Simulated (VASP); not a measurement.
# BrCl (Cmc2_1) in VASP: settings compared

The runs below take BrCl through single point, with PBEsol, r2SCAN.

All numbers are computed with VASP 6.6.1; they aren't measurements. Logs are shortened: lines on timing, memory, paths and dates and some standing lists are left out, and cuts for length are marked.

### Step 1. Starting point

It takes space group Cmc2_1 (No. 36, orthorhombic). The conventional cell has a = 8.051 Å, b = 5.030 Å, c = 7.821 Å, α = 90.00°, β = 90.00°, γ = 90.00°. Br (site symmetry m) is surrounded by 2 Cl at 2.38 to 2.45 Å. Cl (site symmetry m) is surrounded by 2 Br at 2.38 to 2.45 Å.

The cell comes from a database or a generator and needn't be the stable form of this composition.

### Step 2. Single point, PBEsol

File INCAR:

```
PREC = Accurate ; ENCUT = 520
EDIFF = 1E-7 ; ISMEAR = 0
SIGMA = 0.02 ; LREAL = False
LASPH = True ; NELM = 100
ALGO = Normal ; ISIF = 2
LWAVE = False ; LCHARG = True
GGA = PS ; LELF = True
LVHAR = True ; NBANDS = 22
```

File KPOINTS:

```
Automatic mesh
0
Gamma
  6 6 4
```

File POSCAR:

```
BrCl
1.0
    4.0255360000     -2.5150690000      0.0000000000
    4.0255360000      2.5150690000      0.0000000000
    0.0000000000      0.0000000000      7.8211230000
Br Cl
2 2
Direct
    0.9938570000      0.0061430000      0.3734760000
    0.0061430000      0.9938570000      0.8734760000
    0.2825060000      0.7174940000      0.6265240000
    0.7174940000      0.2825060000      0.1265240000
```

Potentials or basis: VASP PAW PBE potentials, release 64 (Br, Cl).

The run is started by

```
> cat potpaw_PBE.64/Br/POTCAR potpaw_PBE.64/Cl/POTCAR > POTCAR
> mpirun -np 1 vasp_std > vasp.out
```

OUTCAR:

```text
PREC = Accurate
   ENCUT = 520
   EDIFF = 1E-7
   ISMEAR = 0
   LREAL = False
   LASPH = True
   NELM = 100
   ISIF = 2
   GGA = PS

 ion  position               nearest neighbor table
   1  0.994  0.006  0.373-   4 2.38   3 2.45
   2  0.006  0.994  0.873-   3 2.38   4 2.45
   3  0.283  0.717  0.627-   2 2.38   1 2.45
   4  0.717  0.283  0.127-   1 2.38   2 2.45

  LATTYP: Found a base centered orthorhombic cell.
 ALAT       =     5.0301380000
 B/A-ratio  =     1.6005668234
 C/A-ratio  =     1.5548525706

  Lattice vectors:

 A1 = (  -4.0255360000,  -2.5150690000,   0.0000000000)
 A2 = (   4.0255360000,  -2.5150690000,   0.0000000000)
 A3 = (   0.0000000000,   0.0000000000,   7.8211230000)

Analysis of symmetry for initial positions (statically):
=====================================================================
 Subroutine PRICEL returns:
 Original cell was already a primitive cell.

 Routine SETGRP: Setting up the symmetry group for a
 base centered orthorhombic supercell.

 Subroutine GETGRP returns: Found  4 space group operations
 (whereof  2 operations were pure point group operations)
 out of a pool of  8 trial point group operations.

The static configuration has the point symmetry C_1h.
 The point group associated with its full space group is C_2v.

Analysis of symmetry for dynamics (positions and initial velocities):
=====================================================================
 Subroutine PRICEL returns:
 Original cell was already a primitive cell.

 Routine SETGRP: Setting up the symmetry group for a
 base centered orthorhombic supercell.

 Subroutine GETGRP returns: Found  4 space group operations
 (whereof  2 operations were pure point group operations)
 out of a pool of  8 trial point group operations.

The dynamic configuration has the point symmetry C_1h.
 The point group associated with its full space group is C_2v.

 Subroutine INISYM returns: Found  4 space group operations
 (whereof  2 operations are pure point group operations),
 and found     1 'primitive' translations

----------------------------------------------------------------------------------------

                                     Primitive cell

  volume of cell :     158.3699

  direct lattice vectors                    reciprocal lattice vectors
     4.025536000 -2.515069000  0.000000000     0.124207062 -0.198801703  0.000000000
     4.025536000  2.515069000  0.000000000     0.124207062  0.198801703  0.000000000
     0.000000000  0.000000000  7.821123000     0.000000000  0.000000000  0.127858877

  length of vectors
     4.746631665  4.746631665  7.821123000     0.234413121  0.234413121  0.127858877

  position of ions in fractional coordinates (direct lattice)
     0.993857000  0.006143000  0.373476000
     0.006143000  0.993857000  0.873476000
     0.282506000  0.717494000  0.626524000
     0.717494000  0.282506000  0.126524000

  ion indices of the primitive-cell ions
   primitive index   ion index
                 1           1
                 2           2
                 3           3
                 4           4

----------------------------------------------------------------------------------------

 KPOINTS: Automatic mesh

Automatic generation of k-mesh.
 Grid dimensions read from file:
 generate k-points for:    6    6    4

 Generating k-lattice:

  Cartesian coordinates                     Fractional coordinates (reciprocal lattice)
     0.020701177 -0.033133617  0.000000000     0.166666667  0.000000000  0.000000000
     0.020701177  0.033133617  0.000000000     0.000000000  0.166666667  0.000000000
     0.000000000  0.000000000  0.031964719     0.000000000  0.000000000  0.250000000

  Length of vectors
     0.039068854  0.039068854  0.031964719

  Shift w.r.t. Gamma in fractional coordinates (k-lattice)
     0.000000000  0.000000000  0.000000000

 Subroutine IBZKPT returns following result:
 ===========================================

 Found     39 irreducible k-points:

 Following reciprocal coordinates:
            Coordinates               Weight
  0.000000  0.000000  0.000000      1.000000
  0.166667  0.000000  0.000000      4.000000
  0.333333  0.000000  0.000000      4.000000
  0.500000 -0.000000  0.000000      2.000000
  0.166667  0.166667  0.000000      2.000000
  0.333333  0.166667  0.000000      4.000000
[... 16 lines left out ...]
  0.333333  0.333333  0.250000      4.000000
  0.500000  0.333333  0.250000      8.000000
 [... further k-points ...]
   k-points           NKPTS =     39   k-points in BZ     NKDIM =     39   number of bands    NBANDS=     22
   number of dos      NEDOS =    301   number of ions     NIONS =      4
   total plane-waves  NPLWV =  77760
   dimension x,y,z NGX =    36 NGY =   36 NGZ =   60
   dimension x,y,z NGXF=    72 NGYF=   72 NGZF=  120
   ions per type =               2   2
   NGX,Y,Z   is equivalent  to a cutoff of  12.61, 12.61, 12.75 a.u.
   NGXF,Y,Z  is equivalent  to a cutoff of  25.22, 25.22, 25.51 a.u.
 SYSTEM =  unknown system
   PREC   = accura    normal or accurate (medium, high low for compatibility)
   ISTART =      0    job   : 0-new  1-cont  2-samecut
   ICHARG =      2    charge: 1-file 2-atom 10-const
   ISPIN  =      1    spin polarized calculation?
   LNONCOLLINEAR =      F non collinear calculations
   LSORBIT =      F    spin-orbit coupling
   LASPH  =      T    aspherical Exc in radial PAW
   ENCUT  =  520.0 eV  38.22 Ry    6.18 a.u.   8.83  8.83 14.54*2*pi/ulx,y,z
   NELM   =    100;   NELMIN=  2; NELMDL= -5     # of ELM steps
   EDIFF  = 0.1E-06   stopping-criterion for ELM
   LREAL  =      F    real-space projection
   EDIFFG = 0.1E-05   stopping-criterion for IOM
   NSW    =      0    number of steps for IOM
   IBRION =     -1    ionic relax: 0-MD 1-quasi-New 2-CG
   NFREE  =      0    steps in history (QN), initial steepest desc. (CG)
   ISIF   =      2    stress and relaxation
   ISYM   =      2    0-nonsym 1-usesym 2-fastsym
   POTIM  = 0.5000    time-step for ionic-motion
   TEBEG  =    0.0;   TEEND  =   0.0 temperature during run
   PSTRESS=    0.0 pullay stress
   NELECT =      28.0000    total number of electrons
   NUPDOWN=      -1.0000    fix difference up-down
   EMIN   =  10.00;   EMAX   =-10.00  energy-range for DOS
   EFERMI =   0.00;   METHOD = LEGACY
   ISMEAR =     0;   SIGMA  =   0.02  broadening in eV -4-tet -1-fermi 0-gaus
   EFERMI_NEDOS =   21; number of points for ismear=-14 and -15
   IALGO  =     38    algorithm
   IMIX   =      4    mixing-type and parameters
     AMIX     =   0.40;   BMIX     =  1.00
     AMIX_MAG =   1.60;   BMIX_MAG =  1.00
  volume/ion in A,a.u.               =      39.59       267.18
  Fermi-wavevector in a.u.,A,eV,Ry     =   0.918833  1.736343 11.486775  0.844254
  Thomas-Fermi vector in A             =   2.043959
   LORBIT       =      0    0 simple, 1 ext, 2 COOP (PROOUT), +10 PAW based schemes
   GGA     = PS    functional components
   LHFCALC =     F    Hartree Fock is set to
   AEXX    =    0.0000 exact exchange contribution
   IVDW    =     0    specifies the selected vdW correction
   LEPSILON=     F    determine dielectric tensor
   LRPA    =     F    only Hartree local field effects (RPA)
 non-spin polarized calculation
 Gauss-broadening in eV      SIGMA  =   0.02
  energy-cutoff  :      520.00
  volume of cell :      158.37
 maximum number of plane-waves:      4291
   NGX = 17   NGY = 17   NGZ = 29

 number of electron      28.0000001 magnetization

 Free energy of the ion-electron system (eV)
  ---------------------------------------------------
  ext. energy  EPLUGINS =         0.00000000
  ---------------------------------------------------
  free energy    TOTEN  =        -7.88794540 eV

  energy without entropy =       -7.88794540  energy(sigma->0) =       -7.88794540

 E-fermi :  -1.6257     XC(G=0):  -6.7910

 val. band max:       -1.7355223320   @ k =   0.5000   0.5000   0.0000
 cond. band min:       0.0379206499   @ k =   0.0000   0.0000   0.2500
 fundamental gap:      1.7734429819
 Fermi energy:        -1.6257203560

 k-point     1 :       0.0000    0.0000    0.0000
  band No.  band energies     occupation
      1     -17.6565      2.00000
      2     -16.5203      2.00000
      3     -15.8566      2.00000
      4     -14.0060      2.00000
      5      -7.3868      2.00000
      6      -5.9742      2.00000
[... 14 lines left out ...]
     21       7.6274      0.00000
     22       7.8047      0.00000

 k-point     2 :       0.1667    0.0000    0.0000
  band No.  band energies     occupation
      1     -17.6392      2.00000
      2     -16.5211      2.00000
      3     -15.8487      2.00000
      4     -14.0253      2.00000
      5      -7.4202      2.00000
      6      -6.0439      2.00000
[... 14 lines left out ...]
     21       7.3399      0.00000
     22       7.4767      0.00000

 k-point     3 :       0.3333    0.0000    0.0000
  band No.  band energies     occupation
      1     -17.6033      2.00000
      2     -16.5235      2.00000
      3     -15.8329      2.00000
      4     -14.0638      2.00000
      5      -7.4878      2.00000
      6      -6.1894      2.00000
[... 14 lines left out ...]
     21       7.4226      0.00000
     22       7.7162      0.00000

 k-point     4 :       0.5000   -0.0000    0.0000
  band No.  band energies     occupation
      1     -17.5847      2.00000
      2     -16.5253      2.00000
      3     -15.8250      2.00000
      4     -14.0831      2.00000
      5      -7.5220      2.00000
      6      -6.2630      2.00000
[... 14 lines left out ...]
     21       7.8045      0.00000
     22       8.2728      0.00000

 k-point     5 :       0.1667    0.1667    0.0000
  band No.  band energies     occupation
      1     -17.6459      2.00000
      2     -16.5153      2.00000
      3     -15.8485      2.00000
      4     -14.0095      2.00000
      5      -7.3878      2.00000
      6      -5.9909      2.00000
[... 14 lines left out ...]
     21       7.3592      0.00000
     22       7.8666      0.00000

 k-point     6 :       0.3333    0.1667    0.0000
  band No.  band energies     occupation
      1     -17.6230      2.00000
      2     -16.5136      2.00000
      3     -15.8365      2.00000
      4     -14.0307      2.00000
      5      -7.4224      2.00000
      6      -6.0695      2.00000
[... 14 lines left out ...]
     21       7.3359      0.00000
     22       7.5011      0.00000

 k-point     7 :       0.5000    0.1667    0.0000
  band No.  band energies     occupation
      1     -17.5922      2.00000
      2     -16.5187      2.00000
      3     -15.8247      2.00000
      4     -14.0675      2.00000
      5      -7.4897      2.00000
      6      -6.2043      2.00000
[... 324 lines left out ...]
      6      -6.2833      2.00000
[... 14 lines left out ...]
     21       7.5563      0.00000
     22       7.8741      0.00000

 k-point    21 :      -0.3333    0.1667    0.2500
  band No.  band energies     occupation
      1     -17.4955      2.00000
      2     -16.8398      2.00000
      3     -15.4245      2.00000
      4     -14.2895      2.00000
      5      -7.2660      2.00000
      6      -6.3083      2.00000
[... 14 lines left out ...]
     21       7.6477      0.00000
     22       7.9463      0.00000

 k-point    22 :      -0.1667    0.1667    0.2500
  band No.  band energies     occupation
      1     -17.5182      2.00000
      2     -16.8506      2.00000
      3     -15.4249      2.00000
      4     -14.2711      2.00000
      5      -7.2429      2.00000
      6      -6.2634      2.00000
[... 14 lines left out ...]
     21       7.4279      0.00000
     22       7.6142      0.00000

 k-point    23 :       0.3333    0.3333    0.2500
  band No.  band energies     occupation
      1     -17.5318      2.00000
      2     -16.8454      2.00000
      3     -15.4029      2.00000
      4     -14.2271      2.00000
      5      -7.1825      2.00000
      6      -6.2110      2.00000
[... 14 lines left out ...]
     21       7.1752      0.00000
     22       7.7108      0.00000

 k-point    24 :       0.5000    0.3333    0.2500
  band No.  band energies     occupation
      1     -17.5150      2.00000
      2     -16.8381      2.00000
      3     -15.4046      2.00000
      4     -14.2444      2.00000
      5      -7.2069      2.00000
      6      -6.2396      2.00000
[... 14 lines left out ...]
     21       7.3801      0.00000
     22       7.7288      0.00000

 [... further k-points ...]

------------------------ aborting loop because EDIFF is reached ----------------------------------------

  FORCE on cell =-STRESS in cart. coord.  units (eV):
  Direction    XX          YY          ZZ          XY          YZ          ZX
  --------------------------------------------------------------------------------------
  -------------------------------------------------------------------------------------
  Total       -0.1904956     -1.0425522     -1.8948012      0.0000000      0.0000000      0.0000000
  in kB       -1.9271823    -10.5471630    -19.1690900      0.0000000      0.0000000      0.0000000
  external PRESSURE =     -10.5478118 kB  Pullay stress =       0.0000000 kB

 VOLUME and BASIS-vectors are now :
 -----------------------------------------------------------------------------
  energy-cutoff  :      520.00
  volume of cell :      158.37
      direct lattice vectors                 reciprocal lattice vectors
     4.025536000 -2.515069000  0.000000000     0.124207062 -0.198801703  0.000000000
     4.025536000  2.515069000  0.000000000     0.124207062  0.198801703  0.000000000
     0.000000000  0.000000000  7.821123000     0.000000000  0.000000000  0.127858877

 POSITION                                       TOTAL-FORCE (eV/Angst)
 -----------------------------------------------------------------------------------
      4.02554     -2.48417      2.92100         0.000000     -0.024166      0.012369
      4.02554      2.48417      6.83156         0.000000      0.024166      0.012369
      4.02554      1.09402      4.90012         0.000000      0.299115     -0.012369
      4.02554     -1.09402      0.98956         0.000000     -0.299115     -0.012369
 -----------------------------------------------------------------------------------
    total drift:                               -0.000000     -0.000000      0.000551

  FREE ENERGIE OF THE ION-ELECTRON SYSTEM (eV)
  ---------------------------------------------------
  free  energy   TOTEN  =        -7.8879454002 eV

  energy  without entropy=       -7.8879454002  energy(sigma->0) =       -7.88794540
```

Wall time 1.7 min (1 thread of Intel Xeon Platinum 8259CL at 2.50GHz (Skylake/Cascade Lake), shared host); peak memory 0.31 GiB.

What came out:

| Quantity | Value |
| --- | --- |
| Free energy | -7.8879 eV |
| Pressure | -1.1 GPa |
| Largest force | 0.299 eV/Å |
| Band gap on the k mesh | 1.77 eV, indirect (least direct gap 1.85 eV) |

Forces on the atoms (eV/Å):
```
Br   0.000 -0.024  0.012
Br   0.000  0.024  0.012
Cl   0.000  0.299 -0.012
Cl   0.000 -0.299 -0.012
```

Caveat: the PAW data sets were made with another functional, which shifts forces and pressure a little. As with any semilocal functional, this PBEsol gap is likely too small.

### Step 3. Single point, r2SCAN

POSCAR is that of step 2.

File INCAR.step1:

```
SYSTEM = BrCl
PREC = Accurate
ENCUT = 520
ISMEAR = 0
SIGMA = 0.02
LREAL = .False.
LASPH = .True.
NELM = 100
NBANDS = 22
GGA = PE
ALGO = Normal
EDIFF = 1E-4
LWAVE = .True.
LCHARG = .False.
```

File INCAR.step2:

```
SYSTEM = BrCl
PREC = Accurate
ENCUT = 520
EDIFF = 1E-6
ISMEAR = 0
SIGMA = 0.02
LREAL = .False.
LASPH = .True.
NELM = 100
ALGO = Normal
ISIF = 2
LWAVE = .False.
LCHARG = .False.
METAGGA = R2SCAN
LMIXTAU = .True.
NBANDS = 22
ISTART = 1
```

File KPOINTS:

```
Automatic mesh
0
Gamma
  6 6 4
  0 0 0
```

Potentials or basis: VASP PAW PBE potentials, release 64 (Br, Cl).

The run is started by

```
> cat potpaw_PBE.64/Br/POTCAR potpaw_PBE.64/Cl/POTCAR > POTCAR
> cp INCAR.step1 INCAR
> mpirun -np 1 vasp_std > vasp.out
> cp INCAR.step2 INCAR
> mpirun -np 1 vasp_std > vasp.out
```

It took 4.7 min on 1 thread of Intel Xeon Platinum 8259CL at 2.50GHz (Skylake/Cascade Lake), shared host; peak memory 0.36 GiB.

Results (log left out):

```
Free energy            : -38.8107 eV
Pressure               : -0.8 GPa
Largest force          : 0.116 eV/Å
Band gap on the k mesh : 2.08 eV, indirect (least direct gap 2.14 eV)
```

Forces in eV/Å, atoms in the order of the input:
```
Br   0.000  0.004 -0.025
Br   0.000 -0.004 -0.025
Cl   0.000  0.113  0.025
Cl   0.000 -0.113  0.025
```

Stress tensor (GPa, compression positive):
```
-0.49  0.00  0.00
 0.00 -0.69  0.00
 0.00  0.00 -1.20
```

Levels at points of the mesh, in eV from the valence-band top:
| k point | band 10 | band 11 | band 12 | band 13 | band 14 | band 15 | band 16 | band 17 | band 18 | band 19 |
| --- | --- | --- | --- | --- | --- | --- | --- | --- | --- | --- |
| (0.00, 0.00, 0.00) | -1.96 | -1.55 | -1.04 | -0.95 | -0.13 | 2.10 | 3.08 | 6.09 | 7.57 | 9.01 |
| (0.50, 0.00, 0.00) | -1.98 | -1.44 | -1.31 | -1.04 | -0.18 | 2.23 | 3.18 | 7.49 | 8.58 | 9.04 |
| (0.50, 0.50, 0.00) | -2.09 | -1.61 | -1.51 | -1.00 | 0.00 | 2.14 | 3.04 | 8.17 | 8.84 | 9.25 |
| (0.00, 0.00, 0.50) | -2.37 | -0.90 | -0.90 | -0.49 | -0.49 | 2.29 | 2.29 | 6.91 | 6.91 | 9.78 |
| (0.50, 0.00, 0.50) | -2.57 | -0.61 | -0.61 | -0.42 | -0.42 | 2.56 | 2.56 | 8.11 | 8.11 | 9.27 |
| (0.50, 0.50, 0.50) | -2.44 | -0.90 | -0.90 | -0.58 | -0.58 | 2.28 | 2.28 | 9.31 | 9.31 | 9.80 |

Caveat: the PAW data sets were made with another functional, which shifts forces and pressure a little. A k mesh can miss the band edges.
